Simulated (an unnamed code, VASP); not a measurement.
**BaSn5 in two plane-wave programs**

Wanted: the spread between two codes on one cell, functional and k mesh. The cell is taken from a series of VASP runs on this material, whose earlier steps may have relaxed, scaled or displaced it; both programs get it as it stands.

Main program and level: unnamed code; plane waves, with VASP 6.6.1 beside it; zone-centre phonons at PBEsol.

## Step 1: The starting structure

It takes space group P6/mmm (No. 191, hexagonal). Conventional cell: a = 5.361 Å, b = 5.361 Å, c = 7.060 Å, α = 90.00°, β = 90.00°, γ = 120.00°. Nearest to Ba lie 14 Sn at 3.53 to 3.72 Å. Nearest to Sn lie 7 Sn at 2.93 to 3.42 Å and 3 Ba at 3.72 Å. Nearest to Sn lie 12 Sn at 3.42 Å and 2 Ba at 3.53 Å. Farther neighbours are not listed.

## Step 2: VASP: zone-centre phonons, PBEsol

Second derivatives magnify differences that forces hide, and they need a tight electronic threshold.

Lines of VASP's logs that name or quote its potential files are left out.

File INCAR:

```
SYSTEM = BaSn5
PREC = Accurate
ENCUT = 400
EDIFF = 1E-08
NELM = 100
ISMEAR = 1
SIGMA = 0.2
LREAL = .FALSE.
ALGO = Normal
GGA = PS
NBANDS = 49
LORBIT = 11
LWAVE = .FALSE.
LCHARG = .FALSE.
KPAR = 4
IBRION = 8
ISIF = 2
```

File POSCAR:

```
BaSn5
1.0
    5.3605426925      0.0000000000      0.0000000000
   -2.6802713462      4.6423661498      0.0000000000
    0.0000000000      0.0000000000      7.0599837951
Ba Sn
1 5
Direct
    0.0000000000      0.0000000000      0.5000000000
    0.6666666700      0.3333333300      0.7927131613
    0.0000000000      0.0000000000      0.0000000000
    0.6666666700      0.3333333300      0.2072868387
    0.3333333300      0.6666666700      0.2072868387
    0.3333333300      0.6666666700      0.7927131613
```

File KPOINTS:

```
Automatic mesh
0
Gamma
7 7 5
0 0 0
```

Potentials, in the order of the species: Ba_sv and Sn_d (PBE family, release 64).

Started as:

```bash
> mpirun -np 4 vasp_std
```

Numbers of over 12 decimals in the logs are rounded to 6 here.

The log of the run:

```text
[banner, memory and clock lines left out]
running    4 mpi-ranks, on    1 nodes
 distrk:  each k-point on    1 cores,    4 groups
 distr:  one band on    1 cores,    1 groups

 POSCAR found type information on POSCAR BaSn
 POSCAR found :  2 types and       6 ions
|                                                                             |
|               ----> ADVICE to this user running VASP <----                  |
|                                                                             |
|     You enforced a specific xc type in the INCAR file but a different       |
|     [... a line on the potential file left out ...]
|     I HOPE YOU KNOW WHAT YOU ARE DOING!                                     |
|                                                                             |

 LDA part: xc-table for (Slater+PW92), standard interpolation
 POSCAR, INCAR and KPOINTS ok, starting setup
 FFT: planning ... GRIDC
 FFT: planning ... GRID_SOFT
 FFT: planning ... GRID
 WAVECAR not read
 entering main loop
       N       E                     dE             d eps       ncg     rms          rms(c)
DAV:   1     0.838279939532E+03    0.83828E+03   -0.32953E+04  2464   0.204E+03
DAV:   2     0.102403234792E+03   -0.73588E+03   -0.71634E+03  2384   0.572E+02
DAV:   3    -0.184133816388E+02   -0.12082E+03   -0.11735E+03  2842   0.205E+02
DAV:   4    -0.253897292501E+02   -0.69763E+01   -0.69033E+01  2956   0.527E+01
DAV:   5    -0.257289418852E+02   -0.33921E+00   -0.33862E+00  3599   0.982E+00    0.544E+00
DAV:   6    -0.255533173357E+02    0.17562E+00   -0.29823E-01  3167   0.511E+00    0.295E+00
DAV:   7    -0.255092860537E+02    0.44031E-01   -0.19884E-01  2919   0.347E+00    0.453E-01
DAV:   8    -0.255062644500E+02    0.30216E-02   -0.28136E-02  2823   0.133E+00    0.189E-01
DAV:   9    -0.255063961952E+02   -0.13175E-03   -0.18487E-03  3623   0.292E-01    0.613E-02
DAV:  10    -0.255064031712E+02   -0.69760E-05   -0.24882E-04  3095   0.130E-01    0.199E-02
DAV:  11    -0.255064071552E+02   -0.39840E-05   -0.17847E-05  2670   0.275E-02    0.595E-03
DAV:  12    -0.255064063029E+02    0.85235E-06   -0.18970E-06  3061   0.108E-02    0.197E-03
DAV:  13    -0.255064062077E+02    0.95199E-07   -0.24171E-07  3312   0.307E-03    0.603E-04
DAV:  14    -0.255064062116E+02   -0.39399E-08   -0.39838E-08  2588   0.243E-03
   1 F= -.25506406E+02 E0= -.25509225E+02  d E =0.845706E-02
 Linear response reoptimize wavefunctions to high precision
DAV:   1    -0.255064061354E+02    0.76187E-07   -0.57336E-09  1691   0.612E-04
DAV:   2    -0.255064061355E+02   -0.90949E-10   -0.12975E-09  1487   0.284E-04
DAV:   3    -0.255064061357E+02   -0.13461E-09   -0.41046E-10  1431   0.153E-04
 Linear response DOF=           6
 Linear response progress:
  Degree of freedom:   1/  6
       N       E                     dE             d eps       ncg     rms          rms(c)
RMM:   1    -0.203480839715E+00   -0.20348E+00    0.25619E-01  8568   0.109E+00
RMM:   2    -0.211351079402E+00   -0.78702E-02   -0.46449E-02  7421   0.319E-01    0.745E-02
RMM:   3    -0.210926745264E+00    0.42433E-03   -0.53860E-03  8450   0.116E-01    0.608E-02
RMM:   4    -0.211139904782E+00   -0.21316E-03   -0.44631E-04  8863   0.545E-02    0.163E-02
RMM:   5    -0.211242385119E+00   -0.10248E-03   -0.67626E-05  9098   0.182E-02    0.783E-03
RMM:   6    -0.211316511402E+00   -0.74126E-04   -0.88576E-06  9167   0.646E-03    0.107E-03
RMM:   7    -0.211315452159E+00    0.10592E-05   -0.23656E-06  9373   0.289E-03    0.777E-04
RMM:   8    -0.211321458467E+00   -0.60063E-05   -0.62338E-07  9050   0.131E-03    0.136E-04
RMM:   9    -0.211322111597E+00   -0.65313E-06   -0.21356E-07  9742   0.642E-04    0.565E-05
RMM:  10    -0.211321616643E+00    0.49495E-06   -0.91392E-08  9637   0.381E-04    0.491E-05
RMM:  11    -0.211321684153E+00   -0.67510E-07   -0.76344E-08  9828   0.269E-04    0.415E-05
RMM:  12    -0.211321872537E+00   -0.18838E-06   -0.56243E-08  9634   0.226E-04    0.752E-06
RMM:  13    -0.211321919094E+00   -0.46557E-07   -0.70899E-08  9309   0.201E-04    0.157E-06
RMM:  14    -0.211321928127E+00   -0.90334E-08   -0.54369E-08  8860   0.190E-04    0.712E-07
 first order change of Fermi-energy  -0.10549E-03
 force on displaced ion       1 direction 1 :  -1.908   0.000  -0.000
 Linear response progress:
  Degree of freedom:   2/  6
       N       E                     dE             d eps       ncg     rms          rms(c)
RMM:   1    -0.216044257600E+00   -0.21604E+00    0.35463E-01  3606   0.159E+00
RMM:   2    -0.222429344664E+00   -0.63851E-02   -0.52492E-02  3575   0.672E-01    0.720E-02
RMM:   3    -0.221873287885E+00    0.55606E-03   -0.67977E-03  3769   0.264E-01    0.591E-02
RMM:   4    -0.221801916879E+00    0.71371E-04   -0.82188E-04  4114   0.993E-02    0.309E-02
RMM:   5    -0.221908804078E+00   -0.10689E-03   -0.12158E-04  4016   0.414E-02    0.724E-03
RMM:   6    -0.221948472124E+00   -0.39668E-04   -0.30207E-05  4522   0.169E-02    0.390E-03
RMM:   7    -0.221972381752E+00   -0.23910E-04   -0.96711E-06  4371   0.599E-03    0.115E-03
RMM:   8    -0.221980653690E+00   -0.82719E-05   -0.30382E-06  4766   0.262E-03    0.174E-04
RMM:   9    -0.221979944920E+00    0.70877E-06   -0.88479E-07  4309   0.141E-03    0.742E-05
RMM:  10    -0.221979845116E+00    0.99804E-07   -0.30680E-07  4705   0.599E-04    0.308E-05
[...]
RMM:  10    -0.223467610766E+00    0.30492E-06    0.75562E-07 25537   0.606E-04    0.320E-05
RMM:  11    -0.223466977681E+00    0.63308E-06    0.51130E-07 23349   0.462E-04    0.193E-05
RMM:  12    -0.223467122063E+00   -0.14438E-06    0.24673E-07 25753   0.371E-04    0.109E-05
RMM:  13    -0.223466950457E+00    0.17161E-06    0.21712E-07 24859   0.328E-04    0.390E-06
RMM:  14    -0.223466885512E+00    0.64945E-07    0.45852E-08 26609   0.295E-04    0.237E-06
RMM:  15    -0.223466870646E+00    0.14866E-07    0.59776E-08 26894   0.280E-04    0.263E-06
RMM:  16    -0.223466816289E+00    0.54357E-07    0.17283E-08 27148   0.268E-04    0.570E-07
RMM:  17    -0.223466806031E+00    0.10258E-07   -0.14679E-09 27678   0.263E-04    0.451E-07
RMM:  18    -0.223466795695E+00    0.10336E-07   -0.40946E-08 28552   0.258E-04    0.262E-07
RMM:  19    -0.223466784487E+00    0.11208E-07   -0.17121E-08 28367   0.256E-04    0.155E-07
RMM:  20    -0.223466783000E+00    0.14876E-08    0.59712E-09 28868   0.254E-04    0.155E-07
 first order change of Fermi-energy  -0.27945E-05
 force on displaced ion       2 direction 1 :  -3.742   0.000   0.000
 Linear response progress:
  Degree of freedom:   4/  6
       N       E                     dE             d eps       ncg     rms          rms(c)
RMM:   1    -0.220517297135E+00   -0.22052E+00    0.52575E-01  4100   0.654E+00
RMM:   2    -0.227341727968E+00   -0.68244E-02   -0.20097E-02  5365   0.726E-01    0.601E-02
RMM:   3    -0.227557059725E+00   -0.21533E-03   -0.14222E-03  5594   0.197E-01    0.260E-02
RMM:   4    -0.227536660354E+00    0.20399E-04   -0.13388E-04  6059   0.689E-02    0.136E-02
RMM:   5    -0.227537801275E+00   -0.11409E-05   -0.19914E-05  5694   0.228E-02    0.336E-03
RMM:   6    -0.227534719742E+00    0.30815E-05   -0.50891E-06  6297   0.101E-02    0.159E-03
RMM:   7    -0.227530651202E+00    0.40685E-05   -0.11463E-06  5636   0.352E-03    0.601E-04
RMM:   8    -0.227526773068E+00    0.38781E-05   -0.13256E-07  6390   0.189E-03    0.156E-04
RMM:   9    -0.227525434365E+00    0.13387E-05    0.55270E-07  6096   0.104E-03    0.822E-05
RMM:  10    -0.227524570245E+00    0.86412E-06    0.63761E-07  6515   0.659E-04    0.390E-05
RMM:  11    -0.227524474142E+00    0.96103E-07    0.42526E-07  6220   0.509E-04    0.221E-05
RMM:  12    -0.227524188686E+00    0.28546E-06    0.37221E-07  6315   0.405E-04    0.647E-06
RMM:  13    -0.227524288330E+00   -0.99645E-07    0.20392E-07  6412   0.355E-04    0.129E-05
RMM:  14    -0.227524215923E+00    0.72407E-07    0.17895E-07  6831   0.317E-04    0.101E-05
RMM:  15    -0.227524106763E+00    0.10916E-06    0.82222E-08  6643   0.301E-04    0.358E-06
RMM:  16    -0.227524050314E+00    0.56449E-07    0.56272E-08  6943   0.286E-04    0.135E-06
RMM:  17    -0.227524029476E+00    0.20838E-07   -0.15632E-09  6993   0.278E-04    0.739E-07
RMM:  18    -0.227524009400E+00    0.20076E-07    0.30193E-09  7064   0.273E-04    0.369E-07
RMM:  19    -0.227524015566E+00   -0.61659E-08   -0.22054E-08  6920   0.270E-04    0.727E-07
 first order change of Fermi-energy   0.28901E+00
 force on displaced ion       2 direction 3 :   0.000  -0.000  -4.475
 Linear response progress:
  Degree of freedom:   5/  6
       N       E                     dE             d eps       ncg     rms          rms(c)
RMM:   1    -0.217697836925E+00   -0.21770E+00    0.41224E-01  6260   0.556E+00
RMM:   2    -0.223059278330E+00   -0.53614E-02   -0.19650E-02  7955   0.621E-01    0.406E-02
RMM:   3    -0.223233460246E+00   -0.17418E-03   -0.12518E-03  8061   0.167E-01    0.152E-02
RMM:   4    -0.223187869564E+00    0.45591E-04   -0.14268E-04  8848   0.595E-02    0.116E-02
RMM:   5    -0.223173517450E+00    0.14352E-04   -0.13364E-05  8317   0.166E-02    0.265E-03
RMM:   6    -0.223164157062E+00    0.93604E-05   -0.24557E-06  9001   0.668E-03    0.953E-04
RMM:   7    -0.223162559009E+00    0.15981E-05   -0.18389E-08  9013   0.226E-03    0.709E-04
RMM:   8    -0.223156582595E+00    0.59764E-05    0.18670E-07  8919   0.116E-03    0.124E-04
RMM:   9    -0.223156950197E+00   -0.36760E-06    0.21764E-07  9017   0.637E-04    0.959E-05
RMM:  10    -0.223156680202E+00    0.27000E-06    0.14424E-07  9528   0.415E-04    0.189E-05
RMM:  11    -0.223156740355E+00   -0.60153E-07    0.19821E-07  9223   0.325E-04    0.757E-06
RMM:  12    -0.223156734065E+00    0.62904E-08    0.11760E-07  9483   0.266E-04    0.611E-06
RMM:  13    -0.223156717765E+00    0.16300E-07    0.93595E-08  9799   0.239E-04    0.481E-06
RMM:  14    -0.223156680731E+00    0.37034E-07    0.88929E-08  9738   0.218E-04    0.275E-06
RMM:  15    -0.223156679656E+00    0.10747E-08    0.50005E-09  9491   0.207E-04    0.337E-06
 first order change of Fermi-energy  -0.77723E-04
 force on displaced ion       3 direction 1 :  -2.134  -0.000   0.000
 Linear response progress:
  Degree of freedom:   6/  6
       N       E                     dE             d eps       ncg     rms          rms(c)
RMM:   1    -0.221945593908E+00   -0.22195E+00    0.47701E-01  3155   0.579E+00
RMM:   2    -0.227577838064E+00   -0.56322E-02   -0.17014E-02  3877   0.616E-01    0.441E-02
RMM:   3    -0.227750762210E+00   -0.17292E-03   -0.15426E-03  4191   0.169E-01    0.196E-02
RMM:   4    -0.227704315703E+00    0.46447E-04   -0.11637E-04  4432   0.515E-02    0.107E-02
RMM:   5    -0.227697160962E+00    0.71547E-05   -0.18323E-05  4258   0.158E-02    0.246E-03
RMM:   6    -0.227695272200E+00    0.18888E-05   -0.34458E-06  4586   0.605E-03    0.106E-03
RMM:   7    -0.227694326223E+00    0.94598E-06   -0.93082E-07  4148   0.218E-03    0.235E-04
RMM:   8    -0.227693015829E+00    0.13104E-05   -0.13925E-07  4601   0.105E-03    0.172E-04
RMM:   9    -0.227691715484E+00    0.13003E-05    0.37964E-08  4262   0.552E-04    0.586E-05
RMM:  10    -0.227691681150E+00    0.34334E-07   -0.22067E-08  4533   0.353E-04    0.189E-05
RMM:  11    -0.227691624159E+00    0.56991E-07    0.42675E-08  4618   0.273E-04    0.113E-05
RMM:  12    -0.227691577456E+00    0.46703E-07    0.27306E-08  4673   0.228E-04    0.433E-06
RMM:  13    -0.227691590352E+00   -0.12896E-07    0.21788E-08  4838   0.211E-04    0.335E-06
RMM:  14    -0.227691573650E+00    0.16703E-07    0.67114E-09  4774   0.199E-04    0.148E-06
RMM:  15    -0.227691560379E+00    0.13271E-07    0.15669E-08  4829   0.194E-04    0.303E-07
RMM:  16    -0.227691562388E+00   -0.20091E-08   -0.16308E-08  4675   0.190E-04    0.522E-07
 first order change of Fermi-energy   0.33431E-04
 force on displaced ion       3 direction 3 :   0.000   0.000  -3.961
 Linear response finished
```

[end of part 1 of 2]

[Lines on the potential files, build, host, timing and source positions are cut from VASP's logs without a mark.]

[Logs are printed without paths, hosts, clocks, repeated set-up lines and the standing remarks that a program may print on its own settings, such as how far it seeks lower states.]

[Hosts, paths, dates, database ids (printed as entryN), source tags and the programs' standing remarks are cut or masked in the printed files.]
